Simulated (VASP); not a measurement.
# CdSi15C15 (a cell with a defect) in VASP: single point with PBE

Aim: the single point of CdSi15C15 (a cell with a defect) with PBE.

All numbers are computed with VASP 6.6.1; they aren't measurements. Logs are shortened: lines on timing, memory, paths and dates and some standing lists are left out, and cuts for length are marked.

## 1. The cell of the first run

The cell holds a defect, 31 atoms: a = 7.586 Å, b = 7.586 Å, c = 7.586 Å, α = 109.47°, β = 109.47°, γ = 109.47°.

## 2. Single point, PBE

The input, INCAR:

```
SYSTEM = CdSi15C15
ALGO = Normal
EDIFF = 1E-6
ENCUT = 520
GGA = PE
GGA_COMPAT = .FALSE.
ISIF = 2
ISMEAR = -1
LASPH = .TRUE.
LCHARG = .FALSE.
LREAL = Auto
LWAVE = .FALSE.
NBANDS = 87
NELECT = 134.0
NELM = 120
PREC = Accurate
SIGMA = 0.01
```

The input, KPOINTS:

```
k-points
0
G
  1 1 1
  0 0 0
```

The input, POSCAR:

```
CdSi15C15
1.0
   -4.3797049987      4.3797049987     -4.3797049987
    4.3797049987      4.3797049987      4.3797049987
    4.3797049987     -4.3797049987     -4.3797049987
Si Cd C
15 1 15
Direct
    0.0042266758     -0.0270248092      0.7570190231
    0.0018379414      0.2489188962      0.5109513643
    0.0018399014      0.5110951711      0.2487799272
    0.0043387037      0.7572158218     -0.0271363747
    0.2510572639      0.0051454726      0.5025518754
    0.2510826743      0.5027260261      0.0050249464
    0.2565844358      0.7531060329      0.7529871588
    0.5022883718      0.0023785357      0.2513714174
    0.5022821579      0.2514972443      0.0022539416
    0.5000089967      0.5013081991      0.7538931667
    0.5000008821      0.7540239999      0.5011703766
    0.7545385006      0.0137123123      0.0135977504
    0.7526739329      0.2519634778      0.7547336359
    0.7453085909      0.4949910052      0.4948399913
    0.7526447081      0.7548513078      0.2518306774
    0.2003057977      0.2131645626      0.2130195337
   -0.0004109133      0.2434915711      0.7615980735
    0.0024934854      0.5032374022      0.5031033761
   -0.0004434178      0.7617123634      0.2433580527
    0.2584509977     -0.0004987118      0.7502004865
    0.2502881258      0.2533801058      0.5316712119
    0.2502861833      0.5318148252      0.2532361635
    0.2584943001      0.7503450622     -0.0006108065
    0.5030822262      0.0067571516      0.5044247573
    0.5170840285      0.2448361825      0.2447094257
    0.5030681540      0.5045517843      0.0066193990
    0.5056966871      0.7534018113      0.7532662652
    0.7496138930      0.0021173574      0.2604007083
    0.7496155673      0.2605273008      0.0019948293
    0.7463796955      0.4970862952      0.7462299680
    0.7463161850      0.7463365607      0.4969081396
```

Potentials or basis: VASP PAW PBE potentials, release 64 (Si, Cd, C).

The run is started by

```console
$ cat potpaw_PBE.64/Si/POTCAR potpaw_PBE.64/Cd/POTCAR potpaw_PBE.64/C/POTCAR > POTCAR
$ mpirun -np 1 vasp_gam > vasp.out
```

OUTCAR:

```text
SYSTEM = CdSi15C15
   EDIFF = 1E-6
   ENCUT = 520
   GGA = PE
   ISIF = 2
   ISMEAR = -1
   LASPH = .TRUE.
   LREAL = Auto
   NELECT = 134.0
   NELM = 120
   PREC = Accurate

 ion  position               nearest neighbor table
   1  0.004  0.973  0.757-  20 1.89  31 1.90  17 2.05   4 2.67  16 2.84   7 2.93  14 2.97   9 3.09
                             5 3.12  11 3.13  15 3.14
   2  0.002  0.249  0.511-  21 1.83  28 1.90  17 1.92  18 1.95  13 3.05   5 3.05   6 3.06  15 3.06
                            12 3.08  10 3.09  16 3.10   8 3.10  14 3.11   7 3.12
   3  0.002  0.511  0.249-  22 1.83  29 1.90  19 1.92  18 1.95  15 3.05   6 3.05   5 3.06  13 3.06
                            12 3.08  11 3.09  16 3.10   9 3.10  14 3.11   7 3.12
   4  0.004  0.757  0.973-  23 1.89  30 1.90  19 2.05   1 2.67  16 2.84   7 2.93  14 2.97   8 3.09
                             6 3.12  10 3.13  13 3.14
   5  0.251  0.005  0.503-  21 1.82  20 1.88  24 1.90  19 1.91   2 3.05   3 3.06  10 3.07  15 3.09
                             9 3.10  11 3.10  16 3.10  13 3.11   8 3.11   7 3.11   1 3.12
   6  0.251  0.503  0.005-  22 1.82  23 1.88  26 1.90  17 1.91   3 3.05   2 3.06  11 3.07  13 3.09
                             8 3.09  10 3.10  16 3.10  15 3.11   9 3.11   7 3.11   4 3.12
   7  0.257  0.753  0.753-  23 1.87  20 1.87  27 1.89  18 1.91   4 2.93   1 2.93  10 3.07  11 3.07
                            12 3.09   8 3.09   9 3.09   6 3.11   5 3.11   2 3.12   3 3.12
   8  0.502  0.002  0.251-  25 1.82  28 1.86  23 1.89  24 1.91  12 3.04  14 3.05  15 3.08  11 3.09
                             9 3.09   7 3.09   4 3.09   6 3.09   2 3.10   5 3.11  13 3.12  16 3.19
   9  0.502  0.251  0.002-  25 1.82  29 1.86  20 1.89  26 1.91  12 3.04  14 3.05  13 3.08  10 3.09
                             8 3.09   7 3.09   1 3.09   5 3.10   3 3.10   6 3.11  15 3.12  16 3.19
  10  0.500  0.501  0.754-  21 1.83  30 1.90  27 1.90  26 1.90   7 3.07   5 3.07  15 3.08   9 3.09
                             2 3.09   6 3.10  13 3.11  14 3.12  11 3.13   4 3.13  16 3.36
  11  0.500  0.754  0.501-  22 1.83  31 1.90  27 1.90  24 1.90   7 3.07   6 3.07  13 3.08   8 3.09
                             3 3.09   5 3.10  15 3.11  14 3.12  10 3.13   1 3.13  16 3.36
  12  0.755  0.014  0.014-  28 1.92  29 1.92  27 1.95  16 2.77   8 3.04   9 3.04  15 3.08  13 3.08
                             2 3.08   3 3.08   7 3.09
  13  0.753  0.252  0.755-  29 1.86  17 1.88  24 1.88  30 1.90   2 3.05   3 3.06  12 3.08   9 3.08
                            11 3.08   6 3.09   5 3.11  10 3.11  14 3.12   8 3.12   4 3.14
  14  0.745  0.495  0.495-  25 1.85  31 1.90  30 1.90  18 1.91   1 2.97   4 2.97   9 3.05   8 3.05
                             3 3.11   2 3.11  15 3.12  13 3.12  11 3.12  10 3.12  16 3.38
  15  0.753  0.755  0.252-  28 1.86  19 1.88  26 1.88  31 1.90   3 3.05   2 3.06  12 3.08   8 3.08
                            10 3.08   5 3.09   6 3.11  11 3.11  14 3.12   9 3.12   1 3.14
  16  0.200  0.213  0.213-  22 2.21  21 2.21  25 2.25  12 2.77   4 2.84   1 2.84   3 3.10   2 3.10
                             5 3.10   6 3.10   9 3.19   8 3.19  11 3.36  10 3.36  14 3.38
  17  1.000  0.243  0.762-  13 1.88   6 1.91   2 1.92   1 2.05
  18  0.002  0.503  0.503-   7 1.91  14 1.91   2 1.95   3 1.95
  19  1.000  0.762  0.243-  15 1.88   5 1.91   3 1.92   4 2.05
  20  0.258  1.000  0.750-   7 1.87   5 1.88   1 1.89   9 1.89
  21  0.250  0.253  0.532-   5 1.82   2 1.83  10 1.83  16 2.21
  22  0.250  0.532  0.253-   6 1.82   3 1.83  11 1.83  16 2.21
  23  0.258  0.750  0.999-   7 1.87   6 1.88   4 1.89   8 1.89
  24  0.503  0.007  0.504-  13 1.88  11 1.90   5 1.90   8 1.91
  25  0.517  0.245  0.245-   9 1.82   8 1.82  14 1.85  16 2.25
  26  0.503  0.505  0.007-  15 1.88  10 1.90   6 1.90   9 1.91
  27  0.506  0.753  0.753-   7 1.89  11 1.90  10 1.90  12 1.95
  28  0.750  0.002  0.260-   8 1.86  15 1.86   2 1.90  12 1.92
  29  0.750  0.261  0.002-   9 1.86  13 1.86   3 1.90  12 1.92
  30  0.746  0.497  0.746-   4 1.90  13 1.90  14 1.90  10 1.90
  31  0.746  0.746  0.497-   1 1.90  15 1.90  14 1.90  11 1.90

  LATTYP: Found a body centered cubic cell.
 ALAT       =     8.7594099974

  Lattice vectors:

 A1 = (  -4.3797049987,   4.3797049987,  -4.3797049987)
 A2 = (   4.3797049987,   4.3797049987,   4.3797049987)
 A3 = (   4.3797049987,  -4.3797049987,  -4.3797049987)

Analysis of symmetry for initial positions (statically):
=====================================================================
 Subroutine PRICEL returns:
 Original cell was already a primitive cell.

 Routine SETGRP: Setting up the symmetry group for a
 body centered cubic supercell.

 Subroutine GETGRP returns: Found  1 space group operations
 (whereof  1 operations were pure point group operations)
 out of a pool of 48 trial point group operations.

The static configuration has the point symmetry C_1 .

Analysis of symmetry for dynamics (positions and initial velocities):
=====================================================================
 Subroutine PRICEL returns:
 Original cell was already a primitive cell.

 Routine SETGRP: Setting up the symmetry group for a
 body centered cubic supercell.

 Subroutine GETGRP returns: Found  1 space group operations
 (whereof  1 operations were pure point group operations)
 out of a pool of 48 trial point group operations.

The dynamic configuration has the point symmetry C_1 .

 Subroutine INISYM returns: Found  1 space group operations
 (whereof  1 operations are pure point group operations),
 and found     1 'primitive' translations

----------------------------------------------------------------------------------------

                                     Primitive cell

  volume of cell :     336.0428

  direct lattice vectors                    reciprocal lattice vectors
    -4.379704999  4.379704999 -4.379704999     0.000000000  0.114162940 -0.114162940
     4.379704999  4.379704999  4.379704999     0.114162940  0.114162940  0.000000000
     4.379704999 -4.379704999 -4.379704999     0.114162940  0.000000000 -0.114162940

  length of vectors
     7.585871580  7.585871580  7.585871580     0.161450778  0.161450778  0.161450778

  position of ions in fractional coordinates (direct lattice)
     0.004226676  0.972975191  0.757019023
     0.001837941  0.248918896  0.510951364
     0.001839901  0.511095171  0.248779927
     0.004338704  0.757215822  0.972863625
     0.251057264  0.005145473  0.502551875
     0.251082674  0.502726026  0.005024946
[... 23 lines left out ...]
     0.746379696  0.497086295  0.746229968
     0.746316185  0.746336561  0.496908140

  ion indices of the primitive-cell ions
   primitive index   ion index
                 1           1
                 2           2
                 3           3
                 4           4
                 5           5
                 6           6
[... 23 lines left out ...]
                30          30
                31          31

----------------------------------------------------------------------------------------

 KPOINTS: k-points

Automatic generation of k-mesh.
 Grid dimensions read from file:
 generate k-points for:    1    1    1

 Generating k-lattice:

  Cartesian coordinates                     Fractional coordinates (reciprocal lattice)
     0.000000000  0.114162940 -0.114162940     1.000000000  0.000000000  0.000000000
     0.114162940  0.114162940  0.000000000     0.000000000  1.000000000  0.000000000
     0.114162940  0.000000000 -0.114162940     0.000000000  0.000000000  1.000000000

  Length of vectors
     0.161450778  0.161450778  0.161450778

  Shift w.r.t. Gamma in fractional coordinates (k-lattice)
     0.000000000  0.000000000  0.000000000

 Subroutine IBZKPT returns following result:
 ===========================================

 Found      1 irreducible k-points:

 Following reciprocal coordinates:
            Coordinates               Weight
  0.000000  0.000000  0.000000      1.000000
   k-points           NKPTS =      1   k-points in BZ     NKDIM =      1   number of bands    NBANDS=     87
   number of dos      NEDOS =    301   number of ions     NIONS =     31
   total plane-waves  NPLWV = 175616
   dimension x,y,z NGX =    56 NGY =   56 NGZ =   56
   dimension x,y,z NGXF=   112 NGYF=  112 NGZF=  112
   ions per type =              15   1  15
   NGX,Y,Z   is equivalent  to a cutoff of  12.27, 12.27, 12.27 a.u.
   NGXF,Y,Z  is equivalent  to a cutoff of  24.55, 24.55, 24.55 a.u.
 SYSTEM =  CdSi15C15
   PREC   = accura    normal or accurate (medium, high low for compatibility)
   ISTART =      0    job   : 0-new  1-cont  2-samecut
   ICHARG =      2    charge: 1-file 2-atom 10-const
   ISPIN  =      1    spin polarized calculation?
   LNONCOLLINEAR =      F non collinear calculations
   LSORBIT =      F    spin-orbit coupling
   LASPH  =      T    aspherical Exc in radial PAW
   ENCUT  =  520.0 eV  38.22 Ry    6.18 a.u.  14.10 14.10 14.10*2*pi/ulx,y,z
   NELM   =    120;   NELMIN=  2; NELMDL= -5     # of ELM steps
   EDIFF  = 0.1E-05   stopping-criterion for ELM
   LREAL  =      T    real-space projection
   EDIFFG = 0.1E-04   stopping-criterion for IOM
   NSW    =      0    number of steps for IOM
   IBRION =     -1    ionic relax: 0-MD 1-quasi-New 2-CG
   NFREE  =      0    steps in history (QN), initial steepest desc. (CG)
   ISIF   =      2    stress and relaxation
   ISYM   =      2    0-nonsym 1-usesym 2-fastsym
   POTIM  = 0.5000    time-step for ionic-motion
   TEBEG  =    0.0;   TEEND  =   0.0 temperature during run
   PSTRESS=    0.0 pullay stress
   NELECT =     134.0000    total number of electrons
   NUPDOWN=      -1.0000    fix difference up-down
   EMIN   =  10.00;   EMAX   =-10.00  energy-range for DOS
   EFERMI =   0.00;   METHOD = LEGACY
   ISMEAR =    -1;   SIGMA  =   0.01  broadening in eV -4-tet -1-fermi 0-gaus
   EFERMI_NEDOS =   21; number of points for ismear=-14 and -15
   IALGO  =     38    algorithm
   IMIX   =      4    mixing-type and parameters
     AMIX     =   0.40;   BMIX     =  1.00
     AMIX_MAG =   1.60;   BMIX_MAG =  1.00
  volume/ion in A,a.u.               =      10.84        73.15
  Fermi-wavevector in a.u.,A,eV,Ry     =   1.204976  2.277074 19.755198  1.451966
  Thomas-Fermi vector in A             =   2.340685
   LORBIT       =      0    0 simple, 1 ext, 2 COOP (PROOUT), +10 PAW based schemes
   GGA     = PE    functional components
   LHFCALC =     F    Hartree Fock is set to
   AEXX    =    0.0000 exact exchange contribution
   IVDW    =     0    specifies the selected vdW correction
   LEPSILON=     F    determine dielectric tensor
   LRPA    =     F    only Hartree local field effects (RPA)
 non-spin polarized calculation
  energy-cutoff  :      520.00
  volume of cell :      336.04
 maximum number of plane-waves:      4475
   NGX = 29   NGY = 29   NGZ = 29

 number of electron     133.9999997 magnetization

 Free energy of the ion-electron system (eV)
  ---------------------------------------------------
  ext. energy  EPLUGINS =         0.00000000
  ---------------------------------------------------
  free energy    TOTEN  =      -200.91176436 eV

  energy without entropy =     -200.91176436  energy(sigma->0) =     -200.91176436

 E-fermi :   9.0400     XC(G=0): -11.3771

 val. band max:        8.8504911727   @ k =   0.0000   0.0000   0.0000
 cond. band min:       9.2295398772   @ k =   0.0000   0.0000   0.0000
 fundamental gap:      0.3790487044
 Fermi energy:         9.0400163867

 k-point     1 :       0.0000    0.0000    0.0000
  band No.  band energies     occupation
      1      -7.6476      2.00000
      2      -5.0411      2.00000
      3      -5.0295      2.00000
      4      -4.9376      2.00000
      5      -4.9092      2.00000
      6      -4.8096      2.00000
[... 71 lines left out ...]
     78      12.9874      0.00000
     79      13.1223      0.00000
 [bands above 79 left out]

------------------------ aborting loop because EDIFF is reached ----------------------------------------

  FORCE on cell =-STRESS in cart. coord.  units (eV):
  Direction    XX          YY          ZZ          XY          YZ          ZX
  --------------------------------------------------------------------------------------
  -------------------------------------------------------------------------------------
  Total       27.2360390     30.0664001     30.0548203     -4.8014381     -1.9517172      4.7997045
  in kB      129.8553840    143.3499173    143.2947073    -22.8921903     -9.3053539     22.8839248
  external PRESSURE =     138.8333362 kB  Pullay stress =       0.0000000 kB

 VOLUME and BASIS-vectors are now :
 -----------------------------------------------------------------------------
  energy-cutoff  :      520.00
  volume of cell :      336.04
      direct lattice vectors                 reciprocal lattice vectors
    -4.379704999  4.379704999 -4.379704999     0.000000000  0.114162940 -0.114162940
     4.379704999  4.379704999  4.379704999     0.114162940  0.114162940  0.000000000
     4.379704999 -4.379704999 -4.379704999     0.114162940  0.000000000 -0.114162940

 POSITION                                       TOTAL-FORCE (eV/Angst)
 -----------------------------------------------------------------------------------
      7.55835      0.96434      0.92731        -0.211288      0.378311      0.509892
      3.31996     -1.13958     -1.15567         0.226970      0.491281      0.625126
      3.31997      1.15692      1.14081         0.226832     -0.628617     -0.489777
      7.55824     -0.92547     -0.96348        -0.209878     -0.518585     -0.371878
      1.12401     -1.07894     -3.27805        -0.069663      0.550437     -0.119525
      1.12413      3.27945      1.08012        -0.073751      0.117308     -0.551509
[... 23 lines left out ...]
      2.17644      2.17775     -4.36010         0.487373      0.285888      0.201950
      2.17640      4.36107     -2.17622         0.486499     -0.202117     -0.290625
 -----------------------------------------------------------------------------------
    total drift:                               -0.000992     -0.015972      0.012278

  FREE ENERGIE OF THE ION-ELECTRON SYSTEM (eV)
  ---------------------------------------------------
  free  energy   TOTEN  =      -200.9117643616 eV

  energy  without entropy=     -200.9117643569  energy(sigma->0) =     -200.91176436
```

Wall time 82 s (1 thread of Intel Xeon 8481C, shared host); peak memory 0.4 GiB.

Results:

| Property | Result |
| --- | --- |
| Free energy | -200.9118 eV |
| Largest force | 1.623 eV/Å |

Forces in eV/Å, atoms in the order of the input:
```
Si  -0.211  0.378  0.510
Si   0.227  0.491  0.625
Si   0.227 -0.629 -0.490
Si  -0.210 -0.519 -0.372
Si  -0.070  0.550 -0.120
Si  -0.074  0.117 -0.552
Si  -0.044 -0.780  0.783
Si   0.156 -0.886 -0.280
Si   0.154  0.281  0.887
Si  -0.081 -0.321 -0.647
Si  -0.080  0.646  0.321
Si   0.041 -0.562  0.567
Si  -0.140 -0.244  0.539
Si   0.078  0.656 -0.659
Si  -0.143 -0.537  0.243
Cd  -0.254  0.189 -0.190
C   -0.206 -0.237 -0.410
C   -0.178 -0.043  0.042
C   -0.208  0.416  0.235
C    0.774 -0.092 -0.226
C   -0.163 -0.220  0.600
C   -0.160 -0.603  0.220
C    0.774  0.228  0.093
C   -0.491 -0.050  0.203
C    0.238 -0.241  0.240
C   -0.492 -0.199  0.050
C    0.116  0.565 -0.566
C   -0.279  1.598  0.036
C   -0.277 -0.037 -1.596
C    0.487  0.286  0.202
C    0.486 -0.202 -0.291
```

Levels at points of the mesh, in eV from the Fermi level:
| k point | band 65 | band 66 | band 67 | band 68 | band 69 | band 70 |
| --- | --- | --- | --- | --- | --- | --- |
| (0.00, 0.00, 0.00) | -1.37 | -1.20 | -0.19 | 0.19 | 0.40 | 0.69 |

Caveat: the k points lie up to 1.01 Å⁻¹ apart, too coarse for converged energies, forces and pressures; the cell carries a net charge on a neutralising background, which shifts energy and pressure; the cell is charged against a uniform background, so pressure and absolute levels hang on convention.
